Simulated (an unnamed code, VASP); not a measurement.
# Al11P7O34 (glassy 61Al2O3-39P2O5 (mol %)) in two plane-wave programs

Wanted: the spread between two codes on one cell, functional and k mesh. Of the first pair: The structure shown is the start of the unnamed-code relaxation below; VASP solves that cell, so the two are compared at the walk's first step.

Program: the unnamed code. Level of theory: plane waves, with VASP 6.6.1 beside it; r2SCAN. Results are calculated unless marked as measured.

## Step 1: Starting point

The cell holds 104 atoms: 22 Al, 14 P and 68 O. Its edges and angles: a = 10.807 Å, b = 10.807 Å, c = 10.807 Å, α = 90.0°, β = 90.0°, γ = 90.0°. As first built, before any earlier steps moved the atoms or strained the cell (in the runner's words): 104 atoms (22 Al, 14 P, 68 O) placed at random at 2.66 g/cm^3, melted at 4000 K for 10 ps at fixed volume with the Morse and Coulomb pair potential with partial charges (Pedone, Malavasi, Menziani, Cormack and Segre, J. Phys. Chem. B 110, 11780 (2006)). Quenched from 4000 K to 300 K at 50 K/ps and fixed volume, held 10 ps at zero pressure.

## Step 2: unnamed code: relaxation, r2SCAN

The unnamed code runs on its default PAW (the set named soft_2) files.

The two programs are compared at the cell with which this relaxation starts, whose forces are those of its first step.

input.yaml

```yaml
crystal:
  lattice:
    - [10.80682, 0.0, 0.0]
    - [0.0, 10.80682, 0.0]
    - [0.0, 0.0, 10.80682]
  atoms:
    - { symbol: Al, position: [0.1666, 0.14787, 0.24229] }
    - { symbol: Al, position: [0.87928, 0.98925, 0.90526] }
    - { symbol: Al, position: [0.55401, 0.47186, 0.00779] }
    - { symbol: Al, position: [0.96797, 0.77766, 0.11205] }
    - { symbol: Al, position: [0.35962, 0.897, 0.83688] }
    - { symbol: Al, position: [0.43703, 0.17078, 0.84214] }
    - { symbol: Al, position: [0.45301, 0.8343, 0.44385] }
    - { symbol: Al, position: [0.64194, 0.99588, 0.48515] }
    - { symbol: Al, position: [0.4656, 0.52463, 0.46776] }
    - { symbol: Al, position: [0.9393, 0.03565, 0.37523] }
    - { symbol: Al, position: [0.89202, 0.26683, 0.22994] }
    - { symbol: Al, position: [0.08491, 0.13533, 0.58501] }
    - { symbol: Al, position: [0.01673, 0.77736, 0.67908] }
    - { symbol: Al, position: [0.63311, 0.80222, 0.81955] }
    - { symbol: Al, position: [0.8447, 0.9988, 0.65688] }
    - { symbol: Al, position: [0.7444, 0.74511, 0.5742] }
    - { symbol: Al, position: [0.52733, 0.77057, 0.07995] }
    - { symbol: Al, position: [0.36461, 0.04478, 0.59215] }
    - { symbol: Al, position: [0.88054, 0.44758, 0.70646] }
    - { symbol: Al, position: [0.91088, 0.51013, 0.14578] }
    - { symbol: Al, position: [0.33244, 0.582, 0.08484] }
    - { symbol: Al, position: [0.72063, 0.86928, 0.25813] }
    - { symbol: P, position: [0.23969, 0.65522, 0.80864] }
    - { symbol: P, position: [0.16419, 0.85094, 0.44116] }
    - { symbol: P, position: [0.6004, 0.25212, 0.20384] }
    - { symbol: P, position: [0.0347, 0.3922, 0.45971] }
    - { symbol: P, position: [0.39076, 0.25505, 0.40506] }
    - { symbol: P, position: [0.69418, 0.2278, 0.66766] }
    - { symbol: P, position: [0.80071, 0.6088, 0.93162] }
    - { symbol: P, position: [0.24681, 0.89306, 0.09252] }
[... 68 atom lines left out ...]
    - { symbol: O, position: [0.7473, 0.35732, 0.64764] }
    - { symbol: O, position: [0.89002, 0.71328, 0.61543] }
    - { symbol: O, position: [0.58753, 0.22539, 0.75557] }
    - { symbol: O, position: [0.36498, 0.82463, 0.13082] }
    - { symbol: O, position: [0.59363, 0.12958, 0.13456] }
    - { symbol: O, position: [0.14348, 0.29143, 0.92791] }
kpoints:
  mp_grid: { grid: [1, 1, 1] }
hamiltonian:
  xc: r2scan
scf:
  occupations: { method: fermi_dirac, width: 0.05 }
output:
  forces: true
relax:
  f_tol: 0.05
  max_steps: 150
  cell: {}
```

Command:

```bash
$ dft run input.yaml --threads 4 --pin off --max-ram 8192MiB --backend cpu --events-out ev --progress --plain --runs-dir out
```

Numbers of over 12 decimals in the logs are rounded to 6 here.

Log:

```text
Engine: dft, x86_64-unknown-linux-gnu
Pseudopotentials: kind: paw
Pseudopotential: Al, paw, valence charge 3, recommended cutoff 500 eV (meta_gga), Al.paw
Pseudopotential: P, paw, valence charge 5, recommended cutoff 500 eV (meta_gga), P.paw
Pseudopotential: O, paw, valence charge 6, recommended cutoff 500 eV (meta_gga), O.paw
Functional definition: r2SCAN
  parameter k0 = 0.174
  parameter k1 = 0.065
  parameter a1 = 4.9479
  exchange = r2scan_x(k0 = k0, k1 = k1, a1 = a1)
  correlation = r2scan_c
Crystal: 104 atoms, lattice volume = 1262.100 Å³
Basis set: ecut = 500 eV, 31967 PW (Γ), exchange–correlation on 320×320×320 points (64 copies of the dense FFT grid, shifted against one another)
Bands: 376, of which v1, the nominal top of the filled ones, is band 272 counted from 1 (271 counted from 0)
Symmetry: 1 space group operations
Space group: P1 (ITA 1), of the structure as read, at distance tolerance 1.1e-4 Å
k-points: 1
Non-local potential: Al, projectors of the file, l = 0: 2, l = 1: 2, l = 2: 1
Non-local potential: P, projectors of the file, l = 0: 2, l = 1: 2, l = 2: 2
Non-local potential: O, projectors of the file, l = 0: 2, l = 1: 2, l = 2: 1
PAW form: soft (Blöchl's): semilocal exchange-correlation on the pseudo side does not see the compensation charge
PAW frozen core: Al, regenerated for the run's functional (the file was generated under x = pbe(κ = 0.804, μ = 0.219515), c = pbe(β = 0.066725))
PAW frozen core: P, regenerated for the run's functional (the file was generated under x = pbe(κ = 0.804, μ = 0.219515), c = pbe(β = 0.066725))
PAW frozen core: O, regenerated for the run's functional (the file was generated under x = pbe(κ = 0.804, μ = 0.219515), c = pbe(β = 0.066725))
PAW one-centre angular grid: Al, 302 points (default); XC on 160 Gauss nodes
PAW one-centre angular grid: P, 302 points (default); XC on 160 Gauss nodes
PAW one-centre angular grid: O, 302 points (default); XC on 160 Gauss nodes
Initial density: superposition of atomic densities (neutral atoms: chi_scale 0, normalization atom), corrected by the library's trained network
Initial wavefunctions: pseudopotential atomic-orbital guess
Functional: x = r2scan, c = r2scan; τ floored in thin density (d = 2e-4 eV/Å³)
SCF iter   1: F=—  HF=-61281.701613 eV  |F-HF|=—  |Δ(HF+E_count)|=         —  Δρ=8.92e-3  dr2=1.26e0  dr2_τ=9.17e0  ethr=1.77e-3  ⟨swp⟩=7.0  Hψ=1991  notcnv=0  defer=61
preconditioner: auto → Resta (q_TF=auto, 2.371 Å⁻¹)  ε∞=2.9  [insulator: Δε(μ)=3.730 eV  Ē_g=17.595 eV  σ=0.050 eV  W_gap=1.00  n_scr=256 (ndim 8)  ℏωp=24.4 eV  f_vac=0.111  D(μ)=0.00/eV (n_scr^D=0)  ε∞_Penn≈2.9]
SCF iter   2: F=—  HF=-61284.448605 eV  |F-HF|=—  |Δ(HF+E_count)|=    2.75e0  Δρ=5.28e-3  dr2=2.64e-1  dr2_τ=2.76e-2  ethr=2.31e-4  ⟨swp⟩=3.0  Hψ=716  notcnv=0  defer=98
SCF iter   3: F=—  HF=-61284.403130 eV  |F-HF|=—  |Δ(HF+E_count)|=   4.55e-2  Δρ=1.54e-3  dr2=3.40e-2  dr2_τ=4.77e-3  ethr=4.86e-5  ⟨swp⟩=2.0  Hψ=489  notcnv=0  defer=37
automatic band count: iteration 3 solves 315 bands in place of 376: the levels show a gap, and the empty bands left out lie too high to hold charge; the band table lists the bands solved (type scf.n_extra_bands for more)
SCF iter   4: F=—  HF=-61284.397201 eV  |F-HF|=—  |Δ(HF+E_count)|=   5.93e-3  Δρ=6.50e-4  dr2=4.12e-3  dr2_τ=7.33e-4  ethr=6.24e-6  ⟨swp⟩=3.0  Hψ=542  notcnv=0  defer=37
SCF iter   5: F=—  HF=-61284.396784 eV  |F-HF|=—  |Δ(HF+E_count)|=   4.17e-4  Δρ=1.96e-4  dr2=5.13e-4  dr2_τ=5.12e-5  ethr=7.57e-7  ⟨swp⟩=3.0  Hψ=580  notcnv=0  defer=37
SCF iter   6: F=—  HF=-61284.396880 eV  |F-HF|=—  |Δ(HF+E_count)|=   9.56e-5  Δρ=7.55e-5  dr2=6.04e-5  dr2_τ=8.87e-6  ethr=9.42e-8  ⟨swp⟩=3.0  Hψ=589  notcnv=0  defer=37
SCF iter   7: F=—  HF=-61284.396906 eV  |F-HF|=—  |Δ(HF+E_count)|=   2.61e-5  Δρ=2.66e-5  dr2=7.69e-6  dr2_τ=1.09e-6  ethr=1.11e-8  ⟨swp⟩=3.0  Hψ=583  notcnv=0  defer=37
SCF iter   8: F=—  HF=-61284.396908 eV  |F-HF|=—  |Δ(HF+E_count)|=   2.06e-6  Δρ=8.44e-6  dr2=9.48e-7  dr2_τ=9.80e-8  ethr=1.41e-9  ⟨swp⟩=2.0  Hψ=522  notcnv=0  defer=37
SCF iter   9: F=—  HF=-61284.396908 eV  |F-HF|=—  |Δ(HF+E_count)|=   3.53e-7  Δρ=3.00e-6  dr2=1.00e-7  dr2_τ=1.16e-8  ethr=1.74e-10  ⟨swp⟩=3.0  Hψ=583  notcnv=0  defer=37
SCF iter  10: F=-61284.396908 eV  HF=-61284.396908 eV  |F-HF|=7.93e-9  |Δ(HF+E_count)|=   4.06e-8  Δρ=1.56e-6  dr2=2.49e-8  dr2_τ=3.81e-9  ethr=1.84e-11  ⟨swp⟩=5.0  Hψ=1068  notcnv=0
SCF 1 converged in 10 iterations: F = -61284.396908 eV  dr2 = 2.49e-8
  greatest PAW one-centre occupation: 0.878 electrons in one spin orbital (limit 2), on the O atom at site 95 (counted from 0), in its partial waves of l = 0
[...]
cell:  # Å, volume = 1234.8033 Å³
    - [10.572554, -0.132841, 0.188543]
    - [-0.132841, 10.708459, -0.048761]
    - [0.188543, -0.048761, 10.911901]
  atoms:
    - { symbol: Al, position: [0.172503, 0.130050, 0.236814] }
    - { symbol: Al, position: [0.885950, 0.988274, 0.890900] }
    - { symbol: Al, position: [0.559387, 0.469070, 0.00326106] }
    - { symbol: Al, position: [0.966807, 0.800977, 0.111728] }
    - { symbol: Al, position: [0.389338, 0.907511, 0.851849] }
    - { symbol: Al, position: [0.446119, 0.178135, 0.832628] }
    - { symbol: Al, position: [0.442936, 0.836366, 0.444742] }
    - { symbol: Al, position: [0.639010, 1.006313, 0.470194] }
    - { symbol: Al, position: [0.457776, 0.535208, 0.476324] }
    - { symbol: Al, position: [0.925173, -0.00904868, 0.360557] }
    - { symbol: Al, position: [0.900907, 0.255528, 0.250138] }
    - { symbol: Al, position: [0.078386, 0.123411, 0.577593] }
    - { symbol: Al, position: [0.031116, 0.793312, 0.686675] }
    - { symbol: Al, position: [0.655375, 0.791703, 0.812736] }
    - { symbol: Al, position: [0.846251, 0.979363, 0.652972] }
    - { symbol: Al, position: [0.751578, 0.743155, 0.568119] }
    - { symbol: Al, position: [0.534136, 0.762281, 0.065385] }
    - { symbol: Al, position: [0.361685, 0.065139, 0.595200] }
    - { symbol: Al, position: [0.879628, 0.435486, 0.715119] }
    - { symbol: Al, position: [0.906324, 0.508746, 0.156491] }
    - { symbol: Al, position: [0.315566, 0.587030, 0.078286] }
    - { symbol: Al, position: [0.706144, 0.886985, 0.253429] }
    - { symbol: P, position: [0.247161, 0.664887, 0.809671] }
    - { symbol: P, position: [0.164455, 0.831157, 0.439728] }
    - { symbol: P, position: [0.597275, 0.255111, 0.201703] }
    - { symbol: P, position: [0.012509, 0.379714, 0.469519] }
    - { symbol: P, position: [0.385122, 0.269921, 0.403014] }
    - { symbol: P, position: [0.704238, 0.213612, 0.670173] }
    - { symbol: P, position: [0.801046, 0.594982, 0.938467] }
    - { symbol: P, position: [0.254584, 0.881981, 0.099856] }
    - { symbol: P, position: [0.422766, 0.446550, 0.744362] }
    - { symbol: P, position: [0.127000, 0.585426, 0.308267] }
    - { symbol: P, position: [0.676135, 0.616276, 0.306369] }
    - { symbol: P, position: [0.249007, 0.294936, 0.011833] }
    - { symbol: P, position: [0.036024, 0.236271, 0.843617] }
    - { symbol: P, position: [0.621708, 0.042592, 0.033848] }
    - { symbol: O, position: [0.565404, 0.532500, 0.347674] }
    - { symbol: O, position: [0.286819, 0.203235, 0.328922] }
    - { symbol: O, position: [0.931692, 0.875118, 0.985297] }
    - { symbol: O, position: [0.514111, 0.813801, 0.906420] }
    - { symbol: O, position: [0.483379, 0.599511, 0.065943] }
    - { symbol: O, position: [0.325092, 0.777232, 0.765574] }
    - { symbol: O, position: [0.711357, 0.704386, 0.942699] }
    - { symbol: O, position: [0.134082, 0.802415, 0.125228] }
    - { symbol: O, position: [0.064368, 0.895464, 0.371445] }
    - { symbol: O, position: [0.508986, 0.473808, 0.851867] }
    - { symbol: O, position: [1.003927, 0.123356, 0.273056] }
    - { symbol: O, position: [0.754898, 0.923161, 0.800090] }
    - { symbol: O, position: [0.900889, 0.340582, 0.393875] }
    - { symbol: O, position: [0.249436, -0.00231586, 0.181718] }
    - { symbol: O, position: [0.143086, 0.682269, 0.409502] }
    - { symbol: O, position: [0.269860, 0.924229, 0.967081] }
    - { symbol: O, position: [0.243625, 0.575319, 0.226475] }
    - { symbol: O, position: [0.422945, 0.686291, 0.489284] }
    - { symbol: O, position: [0.010012, 0.611800, 0.237542] }
    - { symbol: O, position: [0.982497, 0.942244, 0.742945] }
    - { symbol: O, position: [0.411836, 0.209986, 0.522627] }
    - { symbol: O, position: [0.571727, 0.894140, 0.353957] }
    - { symbol: O, position: [0.906432, 0.622921, 0.034342] }
    - { symbol: O, position: [0.872584, 0.857096, 0.235815] }
[...]
- { symbol: O, position: [0.293367, 0.864295, 0.384955] }
    - { symbol: O, position: [0.735824, 0.907568, 0.553418] }
    - { symbol: O, position: [0.750740, 0.350977, 0.657472] }
    - { symbol: O, position: [0.906142, 0.736396, 0.607815] }
    - { symbol: O, position: [0.597756, 0.213239, 0.769137] }
    - { symbol: O, position: [0.368274, 0.795652, 0.125794] }
    - { symbol: O, position: [0.564823, 0.122689, 0.147555] }
    - { symbol: O, position: [0.149330, 0.308263, 0.909987] }
```

The job ended after 2.2 min (4 threads of AMD EPYC 9R45 (Zen 5), shared host; peak memory 3.3 GiB).

Reading the cycles: dr2 is the Hartree energy of the density residual (eV), the measure of convergence; HF is the Harris–Foulkes estimate of the energy, which meets the free energy F at convergence.

## Step 3: VASP: single point, r2SCAN, start cell, pair 1

The same cell, functional, mesh and smearing now go to VASP, with its own data sets.

Lines of VASP's logs that name or quote its potential files are left out.

INCAR

```
SYSTEM = Al11P7O34
PREC = Accurate
ENCUT = 580
EDIFF = 1E-06
NELM = 120
ISMEAR = -1
SIGMA = 0.05
LREAL = Auto
ALGO = Normal
METAGGA = R2SCAN
LASPH = .TRUE.
NBANDS = 344
LORBIT = 11
LWAVE = .FALSE.
LCHARG = .FALSE.
ISIF = 2
GGA_COMPAT = .FALSE.
EFERMI = MIDGAP
LMIXTAU = .TRUE.
NCORE = 2
```

POSCAR

```
Al11P7O34
1.0
   10.8068200000      0.0000000000      0.0000000000
    0.0000000000     10.8068200000      0.0000000000
    0.0000000000      0.0000000000     10.8068200000
Al P O
22 14 68
Direct
    0.1665984998      0.1478695861      0.2422914419
    0.8792780855      0.9892456800      0.9052616773
    0.5540112633      0.4718594369      0.0077913762
    0.9679720769      0.7776570721      0.1120496131
    0.3596155021      0.8969983770      0.8368789339
    0.4370295795      0.1707810438      0.8421441275
    0.4530102287      0.8342972308      0.4438493470
    0.6419372211      0.9958803792      0.4851473421
    0.4656041278      0.5246316678      0.4677601737
    0.9392957410      0.0356534115      0.3752260147
    0.8920200392      0.2668315008      0.2299381317
    0.0849093443      0.1353312075      0.5850102065
    0.0167301759      0.7773609628      0.6790804325
    0.6331094624      0.8022156379      0.8195472859
    0.8446980703      0.9988044587      0.6568814878
    0.7444002954      0.7451128084      0.5742022167
    0.5273336652      0.7705689555      0.0799495134
    0.3646123466      0.0447772795      0.5921538436
    0.8805365501      0.4475784736      0.7064612902
    0.9108785008      0.5101315651      0.1457783141
    0.3324382196      0.5820028464      0.0848445704
    0.7206282699      0.8692843963      0.2581332899
    0.2396912320      0.6552158729      0.8086375085
    0.1641926117      0.8509441260      0.4411566030
    0.6003986372      0.2521185696      0.2038434988
    0.0347003096      0.3921967794      0.4597097018
    0.3907625000      0.2550519024      0.4050590275
    0.6941820073      0.2278005926      0.6676617173
    0.8007073311      0.6088007388      0.9316154058
    0.2468071088      0.8930564218      0.0925156522
[... 68 atom lines left out ...]
    0.7472966145      0.3573206549      0.6476373253
    0.8900213014      0.7132810577      0.6154261846
    0.5875271356      0.2253854510      0.7555691684
    0.3649824833      0.8246274112      0.1308155406
    0.5936343901      0.1295755828      0.1345631740
    0.1434834669      0.2914270803      0.9279140395
```

KPOINTS

```
Automatic mesh
0
Gamma
1 1 1
0 0 0
```

PAW data sets: Al, P and O (PBE family, release 64).

Command:

```bash
$ mpirun -np 8 vasp_gam
```

Log:

```text
[banner, memory and clock lines left out]
running    8 mpi-ranks, on    1 nodes
[...]
|                                                                             |
|               ----> ADVICE to this user running VASP <----                  |
|                                                                             |
|     You enforced a specific xc type in the INCAR file but a different       |
|     [... a line on the potential file left out ...]
|     I HOPE YOU KNOW WHAT YOU ARE DOING!                                     |
|                                                                             |

 LDA part: xc-table for (None), standard interpolation
 POSCAR, INCAR and KPOINTS ok, starting setup
[...]
entering main loop
       N       E                     dE             d eps       ncg     rms          rms(c)
DAV:   1     0.513614548214E+04    0.51361E+04   -0.35293E+05   696   0.175E+03
DAV:   2    -0.773372170866E+03   -0.59095E+04   -0.57279E+04   856   0.405E+02
DAV:   3    -0.123455155036E+04   -0.46118E+03   -0.45809E+03   808   0.120E+02
DAV:   4    -0.124351614035E+04   -0.89646E+01   -0.89216E+01   816   0.180E+01
[...]
DAV:  23    -0.964329171420E+03   -0.52709E-04   -0.12500E-05   728   0.105E-02    0.266E-03
DAV:  24    -0.964329184112E+03   -0.12691E-04   -0.38800E-06   664   0.562E-03    0.160E-03
DAV:  25    -0.964329184425E+03   -0.31308E-06   -0.39682E-07   520   0.183E-03
   1 F= -.96432918E+03 E0= -.96432918E+03  d E =-.665769E-12
```

Hardware: 8 MPI ranks of Intel Xeon 6975P-C (Granite Rapids), shared host.

OUTCAR, selected parts (step 3):

```text
  Total      -17.1676381     -8.0113099      2.1605743     -7.6163036     -1.5037415      6.9165574
  in kB      -21.7935198    -10.1699861      2.7427488     -9.6685439     -1.9089301      8.7802486
  external PRESSURE =      -9.7402524 kB  Pullay stress =       0.0000000 kB

 POSITION                                       TOTAL-FORCE (eV/Angst)
 -----------------------------------------------------------------------------------
      1.80040      1.59800      2.61840        -0.107427     -2.931536      0.155031
      9.50220     10.69060      9.78300        -1.368435     -1.177438     -1.438665
      5.98710      5.09930      0.08420         2.338317      0.802456      0.177953
     10.46070      8.40400      1.21090         0.170751      2.519722     -1.565910
      3.88630      9.69370      9.04400         2.382407     -0.350147      0.186316
      4.72290      1.84560      9.10090         1.171478      0.300770     -0.448417
      4.89560      9.01610      4.79660         1.452286     -1.981774      0.456281
      6.93730     10.76230      5.24290        -1.259227      1.666095     -1.177950
      5.03170      5.66960      5.05500         1.365756     -2.530344      0.231929
     10.15080      0.38530      4.05500        -0.744257     -1.298341      1.535504
[...]
8.00610      9.99910      8.65280         0.678998      0.828872      0.625197
     10.17140      3.94110      3.88730        -0.118281      0.182622     -0.493833
      2.46040      0.13880      1.76690         0.008544      0.740185      0.446169
[...]
-----------------------------------------------------------------------------------
    total drift:                                0.015477     -0.011226      0.008478

  FREE ENERGIE OF THE ION-ELECTRON SYSTEM (eV)
  ---------------------------------------------------
  free  energy   TOTEN  =      -964.3291844247 eV

  energy  without entropy=     -964.3291844247  energy(sigma->0) =     -964.32918442

[... 3 further parts left out ...]
[key lines of the parts left out:]
E-fermi :   5.2315
```

The run ends at a pressure of -0.97 GPa, with forces up to 4.8 eV/Å.

## Step 4: Comparison

Known differences besides the potentials themselves: VASP keeps PBE cores, the unnamed code makes them for the functional; the cutoff is 500 eV in the unnamed code and 580 eV in VASP (PREC = Accurate, projectors in real space). Total energies have different zeros and are not compared.

Forces on 10 of the 104 atoms, those with the largest forces and the largest differences (eV/Å; atoms numbered as in POSCAR):

```
atom         unnamed x, y, z            VASP x, y, z
Al14    1.035, 2.126, -2.553    1.019, 2.130, -2.496
Al21   -3.283, 0.244, -1.998   -3.353, 0.205, -2.017
 P24   -0.148, -1.688, 3.018   -0.192, -1.697, 2.963
 P28    3.409, -3.478, 0.822    3.323, -3.409, 0.857
 P29  -4.052, -1.183, -0.823  -4.038, -1.173, -0.864
 O54   -0.902, 4.046, -0.290   -0.916, 4.183, -0.304
 O75    2.141, 0.599, -2.604    2.166, 0.650, -2.738
 O84    0.032, 2.254, -1.392    0.132, 2.333, -1.608
 O89     0.641, 1.506, 0.100     0.552, 1.280, 0.086
 O96    2.524, 0.805, -0.229    2.296, 0.723, -0.213
```

The forces differ by 74 meV/Å r.m.s., which is 6.3 % of the r.m.s. force of 1.168 eV/Å (both taken over all components).

## Step 5: unnamed code: relaxation, r2SCAN

This run makes the geometry at which the two programs are then compared. The cell compared in this pair holds 1234.80 Å³, against 1262.10 Å³ for the pair before.

The structure compared here is the end of the unnamed-code relaxation.

This is the run of step 2 again, met here at its other cell.

(Continued in part 2 of 2.)

[Lines on the potential files, build, host, timing and source positions are cut from VASP's logs without a mark.]

[Logs are printed without paths, hosts, clocks, repeated set-up lines and the standing remarks that a program may print on its own settings, such as how far it seeks lower states.]

[Hosts, paths, dates, database ids (printed as entryN), source tags and the programs' standing remarks are cut or masked in the printed files.]

[VASP runs that did not converge can be left out without a line of their own.]
